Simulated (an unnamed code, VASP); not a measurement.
**ZrS2 (ZrS2 monolayer (from P-3m1)): VASP beside the unnamed code**

One calculation is typed for both programs; each brings its own data sets. How far apart do they land? Of the first pair: The structure shown is the start of the unnamed-code relaxation below; VASP solves that cell, so the two are compared at the walk's first step.

Calculated with the unnamed code; plane waves, with VASP 6.6.1 beside it; PBEsol.

**1. The structure**

The cell holds 3 atoms: 1 Zr and 2 S. Its edges and angles: a = 3.691 Å, b = 3.691 Å, c = 29.549 Å, α = 90.0°, β = 90.0°, γ = 120.0°. Vacuum lies along c. The height across the vacuum is the one that the program set for its solve, not the one typed.

**2. The unnamed code: relaxation, PBEsol**

The unnamed code runs on its default PAW (the set named soft_2) files.

The two programs are compared at the cell with which this relaxation starts, whose forces are those of its first step.

input.yaml reads:

```yaml
crystal:
  lattice:
    - [3.691383, 0.0, 0.0]
    - [-1.845691, 3.196831, 0.0]
    - [0.0, 0.0, 26.874465]
  atoms:
    - { symbol: Zr, position: [0.0, 1.0, 0.5] }
    - { symbol: S, position: [0.3333333, 0.6666667, 0.4465205] }
    - { symbol: S, position: [0.6666667, 0.3333333, 0.5534795] }
  periodic: [true, true, false]
basis:
  ecutwfc: 420
  xc_grid: 2
hamiltonian:
  xc: pbesol
kpoints:
  mp_grid: { grid: [10, 10, 1] }
scf:
  occupations: { method: fermi_dirac, width: 0.02 }
  max_iter: 80
relax:
  f_tol: 0.005
  max_steps: 60
  cell: {}
output:
  forces: true
checkpoint:
  write: "../cell.run"
  compress: false
  write_wavefunctions: false
  write_every: 100000
```

Command:

```console
dft run input.yaml --threads 4 --pin off --max-ram 15073MiB --backend cpu --events-out ev --progress --plain --runs-dir out
```

Numbers of over 12 decimals in the logs are rounded to 6 here.

What it wrote:

```text
Warning: crystal.periodic: the lattice vector that does not repeat stood 0.000° off the slab's normal, 26.874 Å along it as the deck builds it. The run solves the slab on a vector along the normal, 29.549 Å long, with every atom where it was (on the deck's vector they left 24.00 Å outside them, and the widest stretch free of ions among them is 1.44 Å). A fractional position that the run reports is one of the run's ce [...]
crystal.periodic: the lattice vector that does not repeat stood 0.000° off the slab's normal, 26.874 Å along it as the deck builds it. The run solves the slab on a vector along the normal, 29.549 Å long, with every atom where it was (on the deck's vector they left 24.00 Å outside them, and the widest stretch free of ions among them is 1.44 Å). A fractional position that the run reports is one of the run's cell, which [...]
Engine: dft, aarch64-unknown-linux-gnu
Pseudopotentials: kind: paw
Pseudopotential: Zr, paw, valence charge 12, recommended cutoff 420 eV (normal), Zr.paw
Pseudopotential: S, paw, valence charge 6, recommended cutoff 420 eV (normal), S.paw
Functional definition: PBEsol
  exchange = pbesol_x
  correlation = pbesol_c
Crystal: 3 atoms, lattice volume = 348.699 Å³
Basis set: ecut = 420 eV, 6807 PW (Γ), exchange–correlation on 50×50×400 points (8 copies of the dense FFT grid, shifted against one another)
Bands: 16, of which v1, the nominal top of the filled ones, is band 12 counted from 1 (11 counted from 0)
Symmetry: 12 space group operations
Space group: P-3m1 (ITA 164), of the structure as read, at distance tolerance 7.0e-5 Å
k-points: 14 of 100
Non-local potential: Zr, projectors of the file, l = 0: 3, l = 1: 2, l = 2: 2, l = 3: 2
Non-local potential: S, projectors of the file, l = 0: 2, l = 1: 2, l = 2: 2
PAW form: soft (Blöchl's): semilocal exchange-correlation on the pseudo side does not see the compensation charge
PAW frozen core: Zr, regenerated for the run's functional, and the local potential with it (the file was generated under x = pbe(κ = 0.804, μ = 0.219515), c = pbe(β = 0.066725))
PAW frozen core: S, regenerated for the run's functional, and the local potential with it (the file was generated under x = pbe(κ = 0.804, μ = 0.219515), c = pbe(β = 0.066725))
PAW one-centre angular grid: Zr, 590 points (default); XC on 64 Gauss nodes
PAW one-centre angular grid: S, 110 points (default); XC on 64 Gauss nodes
Initial density: superposition of atomic densities (neutral atoms: chi_scale 0, normalization atom), corrected by the library's trained network
Initial wavefunctions: pseudopotential atomic-orbital guess
Functional: x = pbesol(κ = 0.804, μ = 0.123457), c = pbesol(β = 0.046)
[...]
relax step   1: F+E_penalty+E_count = -5903.09398893 eV  Δ(F+E_penalty+E_count) = +0.000e0 eV  max|allowed force component| = 1.897e-1 eV/Å  Δτ_max = 0.0000 Å  P = -1.850 N/m  Ω = 348.699 Å³  fix = [c, alpha, beta]  reactions: c -0.000 N/m  (7 SCF iters, dr2 threshold 1.00e-7 eV, accepted)
[...]
relax step   2: F+E_penalty+E_count = -5903.11164949 eV  Δ(F+E_penalty+E_count) = -1.766e-2 eV  max|allowed force component| = 1.556e-1 eV/Å  Δτ_max = 0.0057 Å  P = +0.251 N/m  Ω = 338.810 Å³  energy of the carried Pulay correction = +1.764e-4 eV  fix = [c, alpha, beta]  reactions: c +0.000 N/m  (6 SCF iters, dr2 threshold 3.00e-7 eV, accepted)
[...]
relax step   3: F+E_penalty+E_count = -5903.11252054 eV  Δ(F+E_penalty+E_count) = -8.710e-4 eV  max|allowed force component| = 9.661e-2 eV/Å  Δτ_max = 0.0297 Å  P = +0.054 N/m  Ω = 335.803 Å³  energy of the carried Pulay correction = +2.310e-4 eV  fix = [c, alpha, beta]  reactions: c +0.000 N/m  (6 SCF iters, dr2 threshold 3.00e-7 eV, accepted)
[...]
relax step   4: F+E_penalty+E_count = -5903.11391283 eV  Δ(F+E_penalty+E_count) = -1.392e-3 eV  max|allowed force component| = 2.436e-3 eV/Å  Δτ_max = 0.0135 Å  P = +0.027 N/m  Ω = 337.692 Å³  energy of the carried Pulay correction = +1.966e-4 eV  fix = [c, alpha, beta]  reactions: c +0.000 N/m  (5 SCF iters, dr2 threshold 3.00e-7 eV, accepted)
[...]
relax step   5: F+E_penalty+E_count = -5903.11373410 eV  Δ(F+E_penalty+E_count) = +1.787e-4 eV  max|allowed force component| = 2.629e-3 eV/Å  Δτ_max = 0.0000 Å  P = +0.026 N/m  Ω = 337.692 Å³  fix = [c, alpha, beta]  reactions: c +0.000 N/m  stress off target by 2.57e-2 N/m on what of the cell is left free  SCF on the basis re-selected at this cell (its energy is not comparable with the rows above)  (6 SCF iters)
basis re-selected at this cell: Δ(F+E_penalty+E_count) = +1.787e-4 eV, ΔP = -0.001 N/m vs the last step (what re-selecting the basis moved, of the pressure what is left beyond the Pulay correction that the steps carried, after the strain that the cell walked since its last selection, with what the two solves' SCF thresholds leave and, on support functions, any second-order correction that the steps lacked; it is no m [...]
SCF converged after 6 iterations
Free energy (F): -5903.113734 eV
Harris-Foulkes:  -5903.113734 eV  (|F-HF|=6.37e-12)
Internal energy: -5903.113734 eV  (E = F + TS)
E sigma→0 (E₀):  -5903.113734 eV
Fermi energy:    -5.865735 eV
--- Per-component energies (eV) ---
  E_band       = -484.528552
  E_kinetic    = 546.845059
  E_local      = -28575.101988  (includes V_loc(G=0)·N_el)
  E_nonlocal   = 136.645928
  E_hartree    = 13931.776522
  E_xc         = -353.434082
  E_vxc        = -365.896187  (∫ρ·V_xc dr)
  E_paw        = -4067.733252  (= ΣΔE_a)
  E_vpaw       = -90.574337  (= ΣTr[D̂ρ^β])
  E_aug_tail   = 0.000025  (compensation charges beyond the density's cutoff)
  E_ewald      = 12477.598434
  E_core_change = 0.289619  (= ΣΔE_core)
  E_smearing   = -0.000000  (= −TS)
  E_closure    = -0.000000  (closes the sum)
  Σ components = -5903.113734   (vs F -5903.113734, Δ=0.00e0)
--- Forces (eV/Å), atoms counted from 1 ---
  atom   1  Zr     0.00000000    -0.00000000     0.00000000
  atom   2  S     -0.00000000    -0.00000000    -0.00262925
  atom   3  S      0.00000000     0.00000000     0.00262925
  max |Σ_I F_I| component: 1.85e-17 eV/Å
--- 2D stress c σ (N/m, compression-positive) ---
        0.025726       0.000000       0.000000
        0.000000       0.025726      -0.000000
        0.000000      -0.000000       0.000000
  P = ½ c Tr σ = 0.0257 N/m
--- Relaxed structure (4 steps of the walk, 4 accepted, 1 SCFs on fresh bases) ---
  F+E_penalty+E_count = -5903.11373410 eV   max|allowed force component| = 2.629e-3 eV/Å   (the final SCF, on the basis selected at the relaxed cell)
  cell:  # Å, volume = 337.6920 Å³
    - [3.632655, -2.840824921906978e-7, 0]
    - [-1.816327, 3.145972, 0]
    - [0, 0, 29.54893180387]
  atoms:
    - { symbol: Zr, position: [0, 1.0, 0.454745] }
    - { symbol: S, position: [0.333333, 0.666667, 0.405749] }
    - { symbol: S, position: [0.666667, 0.333333, 0.503741] }
```

The job ended after 9.3 s (4 threads of Arm Neoverse V1, shared host; peak memory 0.6 GiB).

The column dr2 measures how far the density is from self-consistency, as an energy; F and HF (Harris–Foulkes) agree once it is small.

**3. VASP: single point, PBEsol, start cell, pair 1**

The same cell, functional, mesh and smearing now go to VASP, with its own data sets.

Lines of VASP's logs that name or quote its potential files are left out.

INCAR reads:

```
SYSTEM = ZrS2
PREC = Accurate
ENCUT = 400
EDIFF = 1E-06
NELM = 120
ISMEAR = -1
SIGMA = 0.02
LREAL = .FALSE.
ALGO = Normal
GGA = PS
NBANDS = 18
LASPH = .TRUE.
LORBIT = 11
LWAVE = .FALSE.
LCHARG = .FALSE.
ISIF = 2
LDIPOL = .TRUE.
IDIPOL = 3
DIPOL = 0.5 0.5 0.455
LVHAR = .TRUE.
GGA_COMPAT = .FALSE.
EFERMI = MIDGAP
NELMDL = -8
```

POSCAR reads:

```
ZrS2
1.0
    3.6913830000      0.0000000000      0.0000000000
   -1.8456910000      3.1968310000      0.0000000000
    0.0000000000      0.0000000000     29.5489320000
Zr S
1 2
Direct
    0.0000000000      0.0000000000      0.4547451326
    0.3333332952      0.6666667709      0.4061060481
    0.6666664339      0.3333332291      0.5033841832
```

KPOINTS reads:

```
Automatic mesh
0
Gamma
10 10 1
0 0 0
```

Potentials, in the order of the species: Zr_sv and S (PBE family, release 64).

Command:

```console
mpirun -np 1 vasp_std
```

What it wrote:

```text
[banner, memory and clock lines left out]
running    1 mpi-ranks, on    1 nodes
 distrk:  each k-point on    1 cores,    1 groups
 distr:  one band on    1 cores,    1 groups

 POSCAR found type information on POSCAR ZrS
 POSCAR found :  2 types and       3 ions
|                                                                             |
|               ----> ADVICE to this user running VASP <----                  |
|                                                                             |
|     You enforced a specific xc type in the INCAR file but a different       |
|     [... a line on the potential file left out ...]
|     I HOPE YOU KNOW WHAT YOU ARE DOING!                                     |
|                                                                             |

 LDA part: xc-table for (Slater+PW92), standard interpolation
 POSCAR, INCAR and KPOINTS ok, starting setup
 FFT: planning ... GRIDC
 FFT: planning ... GRID_SOFT
 FFT: planning ... GRID
 WAVECAR not read
 entering main loop
       N       E                     dE             d eps       ncg     rms          rms(c)
DAV:   1     0.129034716537E+03    0.12903E+03   -0.92817E+03   696   0.788E+02
DAV:   2    -0.732322586761E+01   -0.13636E+03   -0.13296E+03   722   0.191E+02
DAV:   3    -0.241527574822E+02   -0.16830E+02   -0.16790E+02   854   0.592E+01
DAV:   4    -0.245926949693E+02   -0.43994E+00   -0.43930E+00   720   0.917E+00
DAV:   5    -0.246098483588E+02   -0.17153E-01   -0.17148E-01   832   0.157E+00
DAV:   6    -0.246100722317E+02   -0.22387E-03   -0.22385E-03   736   0.198E-01
DAV:   7    -0.246100806282E+02   -0.83966E-05   -0.83964E-05   830   0.319E-02
DAV:   8    -0.246100807754E+02   -0.14720E-06   -0.14709E-06   680   0.455E-03    0.160E+01
DAV:   9    -0.225830186330E+02    0.20271E+01   -0.65262E+00   564   0.143E+01    0.753E+00
DAV:  10    -0.225020796926E+02    0.80939E-01   -0.67511E-01   788   0.441E+00    0.276E+00
DAV:  11    -0.225016456618E+02    0.43403E-03   -0.65975E-02   656   0.158E+00    0.667E-01
DAV:  12    -0.225000104634E+02    0.16352E-02   -0.66102E-03   736   0.547E-01    0.386E-01
DAV:  13    -0.224991366644E+02    0.87380E-03   -0.27733E-03   710   0.346E-01    0.189E-01
DAV:  14    -0.224991466575E+02   -0.99931E-05   -0.31733E-04   656   0.123E-01    0.530E-02
[...]
DAV:  19    -0.224995665911E+02   -0.69570E-04   -0.50148E-06   662   0.890E-03    0.347E-03
DAV:  20    -0.224995980357E+02   -0.31445E-04   -0.17947E-06   590   0.425E-03    0.221E-03
DAV:  21    -0.224996231926E+02   -0.25157E-04   -0.92152E-07   534   0.318E-03    0.130E-03
DAV:  22    -0.224996362220E+02   -0.13029E-04   -0.36774E-07   492   0.184E-03    0.111E-03
DAV:  23    -0.224996446371E+02   -0.84152E-05   -0.36042E-07   520   0.146E-03    0.281E-04
DAV:  24    -0.224996479725E+02   -0.33353E-05   -0.78748E-08   498   0.713E-04    0.300E-04
DAV:  25    -0.224996494633E+02   -0.14908E-05   -0.23564E-08   476   0.427E-04    0.663E-05
DAV:  26    -0.224996499604E+02   -0.49715E-06   -0.48619E-09   458   0.251E-04
   1 F= -.22499650E+02 E0= -.22499650E+02  d E =-.123518E-13
```

(Part 1 of 2 ends here.)

[Lines on the potential files, build, host, timing and source positions are cut from VASP's logs without a mark.]

[Logs are printed without paths, hosts, clocks, repeated set-up lines and the standing remarks that a program may print on its own settings, such as how far it seeks lower states.]

[Hosts, paths, dates, database ids (printed as entryN), source tags and the programs' standing remarks are cut or masked in the printed files.]

[VASP runs that did not converge can be left out without a line of their own.]
